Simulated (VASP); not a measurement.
# LuBRh3 (Pm-3m) in VASP: single point with r2SCAN

Aim: the single point of LuBRh3 with r2SCAN.

Everything below comes from runs of VASP 6.6.1. Logs are shortened: lines on timing, memory, paths and dates and some standing lists are left out, and cuts for length are marked.

## (1) The cell of the first run

It takes space group Pm-3m (No. 221, cubic). Conventional cell: a = 4.185 Å, b = 4.185 Å, c = 4.185 Å, α = 90.00°, β = 90.00°, γ = 90.00°. Rh (site symmetry 4/mmm) has 2 B at 2.09 Å within 2.8 Å. Within 3.9 Å of Lu (site symmetry m-3m) lie 12 Rh at 2.96 Å and 8 B at 3.62 Å. Within 2.8 Å of B (site symmetry m-3m) lie 6 Rh at 2.09 Å.

## (2) Single point, r2SCAN

POSCAR reads:

```
LuBRh3
1.0
    4.1847570000      0.0000000000      0.0000000000
    0.0000000000      4.1847570000      0.0000000000
    0.0000000000      0.0000000000      4.1847570000
Rh Lu B
3 1 1
Direct
    0.0000000000      0.5000000000      0.5000000000
    0.5000000000      0.0000000000      0.5000000000
    0.5000000000      0.5000000000      0.0000000000
    0.0000000000      0.0000000000      0.0000000000
    0.5000000000      0.5000000000      0.5000000000
```

INCAR.step1 reads:

```
ALGO = Normal ; EDIFF = 1E-4
ENCUT = 520 ; GGA = PE
ISMEAR = -1 ; LASPH = T
LCHARG = F ; LREAL = F
LWAVE = T ; NBANDS = 44
NELM = 60 ; PREC = Accurate
SIGMA = 0.1
```

INCAR.step2 reads:

```
ALGO = Normal ; EDIFF = 1E-6
ENCUT = 520 ; ISIF = 2
ISMEAR = -1 ; ISTART = 1
LASPH = T ; LCHARG = T
LELF = T ; LMIXTAU = T
LREAL = F ; LVHAR = T
LWAVE = F ; METAGGA = R2SCAN
NBANDS = 44 ; NELM = 60
PREC = Accurate ; SIGMA = 0.1
```

KPOINTS reads:

```
k-points
0
Gamma
  8 8 8
```

Potentials or basis: VASP PAW PBE potentials, release 64 (Rh_pv, Lu, B).

Command:

```
cat potpaw_PBE.64/Rh_pv/POTCAR potpaw_PBE.64/Lu/POTCAR potpaw_PBE.64/B/POTCAR > POTCAR
cp INCAR.step1 INCAR
mpirun -np 1 vasp_std > vasp.out
cp INCAR.step2 INCAR
mpirun -np 1 vasp_std > vasp.out
```

OUTCAR:

```text
EDIFF = 1E-6
   ENCUT = 520
   ISIF = 2
   ISMEAR = -1
   ISTART = 1
   LASPH = T
   LREAL = F
   METAGGA = R2SCAN
   NELM = 60
   PREC = Accurate

 ion  position               nearest neighbor table
   1  0.000  0.500  0.500-   5 2.09   5 2.09   4 2.96   2 2.96   3 2.96   4 2.96   2 2.96   4 2.96
                             4 2.96   2 2.96   3 2.96   3 2.96   3 2.96   2 2.96
   2  0.500  0.000  0.500-   5 2.09   5 2.09   4 2.96   1 2.96   3 2.96   4 2.96   1 2.96   3 2.96
                             3 2.96   3 2.96   1 2.96   4 2.96   4 2.96   1 2.96
   3  0.500  0.500  0.000-   5 2.09   5 2.09   4 2.96   1 2.96   1 2.96   2 2.96   2 2.96   2 2.96
                             4 2.96   2 2.96   1 2.96   4 2.96   1 2.96   4 2.96
   4  0.000  0.000  0.000-   1 2.96   2 2.96   3 2.96   1 2.96   2 2.96   1 2.96   3 2.96   1 2.96
                             2 2.96   3 2.96   2 2.96   3 2.96
   5  0.500  0.500  0.500-   1 2.09   2 2.09   3 2.09   3 2.09   2 2.09   1 2.09

  LATTYP: Found a simple cubic cell.
 ALAT       =     4.1847570000

  Lattice vectors:

 A1 = (   4.1847570000,   0.0000000000,   0.0000000000)
 A2 = (   0.0000000000,   4.1847570000,   0.0000000000)
 A3 = (   0.0000000000,   0.0000000000,   4.1847570000)

Analysis of symmetry for initial positions (statically):
=====================================================================
 Subroutine PRICEL returns:
 Original cell was already a primitive cell.

 Routine SETGRP: Setting up the symmetry group for a
 simple cubic supercell.

 Subroutine GETGRP returns: Found 48 space group operations
 (whereof 48 operations were pure point group operations)
 out of a pool of 48 trial point group operations.

The static configuration has the point symmetry O_h .

Analysis of symmetry for dynamics (positions and initial velocities):
=====================================================================
 Subroutine PRICEL returns:
 Original cell was already a primitive cell.

 Routine SETGRP: Setting up the symmetry group for a
 simple cubic supercell.

 Subroutine GETGRP returns: Found 48 space group operations
 (whereof 48 operations were pure point group operations)
 out of a pool of 48 trial point group operations.

The dynamic configuration has the point symmetry O_h .

 Subroutine INISYM returns: Found 48 space group operations
 (whereof 48 operations are pure point group operations),
 and found     1 'primitive' translations

----------------------------------------------------------------------------------------

                                     Primitive cell

  volume of cell :      73.2843

  direct lattice vectors                    reciprocal lattice vectors
     4.184757000  0.000000000  0.000000000     0.238962501  0.000000000  0.000000000
     0.000000000  4.184757000  0.000000000     0.000000000  0.238962501  0.000000000
     0.000000000  0.000000000  4.184757000     0.000000000  0.000000000  0.238962501

  length of vectors
     4.184757000  4.184757000  4.184757000     0.238962501  0.238962501  0.238962501

  position of ions in fractional coordinates (direct lattice)
     0.000000000  0.500000000  0.500000000
     0.500000000  0.000000000  0.500000000
     0.500000000  0.500000000  0.000000000
     0.000000000  0.000000000  0.000000000
     0.500000000  0.500000000  0.500000000

  ion indices of the primitive-cell ions
   primitive index   ion index
                 1           1
                 2           2
                 3           3
                 4           4
                 5           5

----------------------------------------------------------------------------------------

 KPOINTS: k-points

Automatic generation of k-mesh.
 Grid dimensions read from file:
 generate k-points for:    8    8    8

 Generating k-lattice:

  Cartesian coordinates                     Fractional coordinates (reciprocal lattice)
     0.029870313  0.000000000  0.000000000     0.125000000  0.000000000  0.000000000
     0.000000000  0.029870313  0.000000000     0.000000000  0.125000000  0.000000000
     0.000000000  0.000000000  0.029870313     0.000000000  0.000000000  0.125000000

  Length of vectors
     0.029870313  0.029870313  0.029870313

  Shift w.r.t. Gamma in fractional coordinates (k-lattice)
     0.000000000  0.000000000  0.000000000

 Subroutine IBZKPT returns following result:
 ===========================================

 Found     35 irreducible k-points:

 Following reciprocal coordinates:
            Coordinates               Weight
  0.000000  0.000000  0.000000      1.000000
  0.125000  0.000000  0.000000      6.000000
  0.250000  0.000000  0.000000      6.000000
  0.375000  0.000000  0.000000      6.000000
  0.500000  0.000000  0.000000      3.000000
  0.125000  0.125000  0.000000     12.000000
[... 16 lines left out ...]
  0.375000  0.375000  0.125000     24.000000
  0.500000  0.375000  0.125000     24.000000
 [... further k-points ...]
   k-points           NKPTS =     35   k-points in BZ     NKDIM =     35   number of bands    NBANDS=     44
   number of dos      NEDOS =    301   number of ions     NIONS =      5
   total plane-waves  NPLWV =  32768
   dimension x,y,z NGX =    32 NGY =   32 NGZ =   32
   dimension x,y,z NGXF=    64 NGYF=   64 NGZF=   64
   ions per type =               3   1   1
   NGX,Y,Z   is equivalent  to a cutoff of  12.71, 12.71, 12.71 a.u.
   NGXF,Y,Z  is equivalent  to a cutoff of  25.42, 25.42, 25.42 a.u.
 SYSTEM =  unknown system
   PREC   = accura    normal or accurate (medium, high low for compatibility)
   ISTART =      1    job   : 0-new  1-cont  2-samecut
   ICHARG =      0    charge: 1-file 2-atom 10-const
   ISPIN  =      1    spin polarized calculation?
   LNONCOLLINEAR =      F non collinear calculations
   LSORBIT =      F    spin-orbit coupling
   LASPH  =      T    aspherical Exc in radial PAW
   ENCUT  =  520.0 eV  38.22 Ry    6.18 a.u.   7.78  7.78  7.78*2*pi/ulx,y,z
   NELM   =     60;   NELMIN=  2; NELMDL=  0     # of ELM steps
   EDIFF  = 0.1E-05   stopping-criterion for ELM
   LREAL  =      F    real-space projection
   EDIFFG = 0.1E-04   stopping-criterion for IOM
   NSW    =      0    number of steps for IOM
   IBRION =     -1    ionic relax: 0-MD 1-quasi-New 2-CG
   NFREE  =      0    steps in history (QN), initial steepest desc. (CG)
   ISIF   =      2    stress and relaxation
   ISYM   =      2    0-nonsym 1-usesym 2-fastsym
   POTIM  = 0.5000    time-step for ionic-motion
   TEBEG  =    0.0;   TEEND  =   0.0 temperature during run
   PSTRESS=    0.0 pullay stress
   NELECT =      73.0000    total number of electrons
   NUPDOWN=      -1.0000    fix difference up-down
   EMIN   =  10.00;   EMAX   =-10.00  energy-range for DOS
   EFERMI =   0.00;   METHOD = LEGACY
   ISMEAR =    -1;   SIGMA  =   0.10  broadening in eV -4-tet -1-fermi 0-gaus
   EFERMI_NEDOS =   21; number of points for ismear=-14 and -15
   IALGO  =     38    algorithm
   IMIX   =      4    mixing-type and parameters
     AMIX     =   0.40;   BMIX     =  1.00
     AMIX_MAG =   1.60;   BMIX_MAG =  1.00
  volume/ion in A,a.u.               =      14.66        98.91
  Fermi-wavevector in a.u.,A,eV,Ry     =   1.634979  3.089663 36.370505  2.673157
  Thomas-Fermi vector in A             =   2.726528
   LORBIT       =      0    0 simple, 1 ext, 2 COOP (PROOUT), +10 PAW based schemes
   METAGGA = R2SCAN    functional components
   LHFCALC =     F    Hartree Fock is set to
   AEXX    =    0.0000 exact exchange contribution
   IVDW    =     0    specifies the selected vdW correction
   LEPSILON=     F    determine dielectric tensor
   LRPA    =     F    only Hartree local field effects (RPA)
 non-spin polarized calculation
  energy-cutoff  :      520.00
  volume of cell :       73.28
 maximum number of plane-waves:      2000
 NGX is ok and might be reduce to    32
   NGX = 15   NGY = 15   NGZ = 15

 number of electron      72.9999968 magnetization

 Free energy of the ion-electron system (eV)
  ---------------------------------------------------
  ext. energy  EPLUGINS =         0.00000000
  ---------------------------------------------------
  free energy    TOTEN  =      -122.11443522 eV

  energy without entropy =     -122.01424762  energy(sigma->0) =     -122.06434142

 E-fermi :   7.6743     XC(G=0): -14.0226

 val. band max:        7.6243027829   @ k =   0.5000   0.2500   0.2500
 cond. band min:       7.6835963943   @ k =   0.3750   0.3750   0.2500
 fundamental gap:      0.0592936114
 Fermi energy:         7.6743141486

 k-point     1 :       0.0000    0.0000    0.0000
  band No.  band energies     occupation
      1     -49.4527      2.00000
      2     -40.1800      2.00000
      3     -40.1800      2.00000
      4     -40.1800      2.00000
      5     -39.6790      2.00000
      6     -39.6790      2.00000
[... 36 lines left out ...]
     43      14.3246      0.00000
     44      14.3246      0.00000

 k-point     2 :       0.1250    0.0000    0.0000
  band No.  band energies     occupation
      1     -49.4527      2.00000
      2     -40.1783      2.00000
      3     -40.1783      2.00000
      4     -40.1766      2.00000
      5     -39.6825      2.00000
      6     -39.6796      2.00000
[... 36 lines left out ...]
     43      13.5802      0.00000
     44      14.2797      0.00000

 k-point     3 :       0.2500    0.0000    0.0000
  band No.  band energies     occupation
      1     -49.4527      2.00000
      2     -40.1741      2.00000
      3     -40.1741      2.00000
      4     -40.1682      2.00000
      5     -39.6910      2.00000
      6     -39.6821      2.00000
[... 36 lines left out ...]
     43      12.6339      0.00000
     44      14.1790      0.00000

 k-point     4 :       0.3750    0.0000    0.0000
  band No.  band energies     occupation
      1     -49.4527      2.00000
      2     -40.1698      2.00000
      3     -40.1698      2.00000
      4     -40.1595      2.00000
      5     -39.6999      2.00000
      6     -39.6855      2.00000
[... 882 lines left out ...]
     43      12.9223      0.00000
     44      13.1418      0.00000

 k-point    23 :       0.3750    0.3750    0.1250
  band No.  band energies     occupation
      1     -49.4522      2.00000
      2     -40.2652      2.00000
      3     -40.1359      2.00000
      4     -40.0721      2.00000
      5     -39.7626      2.00000
      6     -39.7181      2.00000
[... 36 lines left out ...]
     43      13.1831      0.00000
     44      13.4393      0.00000

 k-point    24 :       0.5000    0.3750    0.1250
  band No.  band energies     occupation
      1     -49.4521      2.00000
      2     -40.2715      2.00000
      3     -40.1341      2.00000
      4     -40.0636      2.00000
      5     -39.7690      2.00000
      6     -39.7221      2.00000
[... 36 lines left out ...]
     43      13.0672      0.00000
     44      13.5110      0.00000

 [... further k-points ...]

------------------------ aborting loop because EDIFF is reached ----------------------------------------

  FORCE on cell =-STRESS in cart. coord.  units (eV):
  Direction    XX          YY          ZZ          XY          YZ          ZX
  --------------------------------------------------------------------------------------
  -------------------------------------------------------------------------------------
  Total       -2.3364617     -2.3364617     -2.3364617     -0.0000000      0.0000000     -0.0000000
  in kB      -51.0808972    -51.0808972    -51.0808972     -0.0000000      0.0000000     -0.0000000
  external PRESSURE =     -51.0808972 kB  Pullay stress =       0.0000000 kB

 VOLUME and BASIS-vectors are now :
 -----------------------------------------------------------------------------
  energy-cutoff  :      520.00
  volume of cell :       73.28
      direct lattice vectors                 reciprocal lattice vectors
     4.184757000  0.000000000  0.000000000     0.238962501  0.000000000  0.000000000
     0.000000000  4.184757000  0.000000000     0.000000000  0.238962501  0.000000000
     0.000000000  0.000000000  4.184757000     0.000000000  0.000000000  0.238962501

 POSITION                                       TOTAL-FORCE (eV/Angst)
 -----------------------------------------------------------------------------------
      0.00000      2.09238      2.09238         0.000000      0.000000      0.000000
      2.09238      0.00000      2.09238         0.000000      0.000000      0.000000
      2.09238      2.09238      0.00000         0.000000      0.000000      0.000000
      0.00000      0.00000      0.00000         0.000000      0.000000      0.000000
      2.09238      2.09238      2.09238         0.000000      0.000000      0.000000
 -----------------------------------------------------------------------------------
    total drift:                                0.000000     -0.000000     -0.000000

  FREE ENERGIE OF THE ION-ELECTRON SYSTEM (eV)
  ---------------------------------------------------
  free  energy   TOTEN  =      -122.1144352202 eV

  energy  without entropy=     -122.0142476240  energy(sigma->0) =     -122.06434142
```

It took 4.5 min on 1 thread of Intel Xeon Platinum 8259CL at 2.50GHz (Skylake/Cascade Lake), shared host; peak memory 0.26 GiB.

What came out:

| Quantity | Value |
| --- | --- |
| Free energy | -122.1144 eV |
| Pressure | -5.1 GPa |
| Band gap on the k mesh | zero (an odd number of electrons rules out a gap without spin polarisation) |

Caveat: the cell stands under tension; the PAW data sets were made with another functional, which shifts forces and pressure a little; spin-orbit coupling is left out, which moves the levels of the heavy elements.

The gap in the log of VASP goes by the Fermi energy; the results here count the filled bands.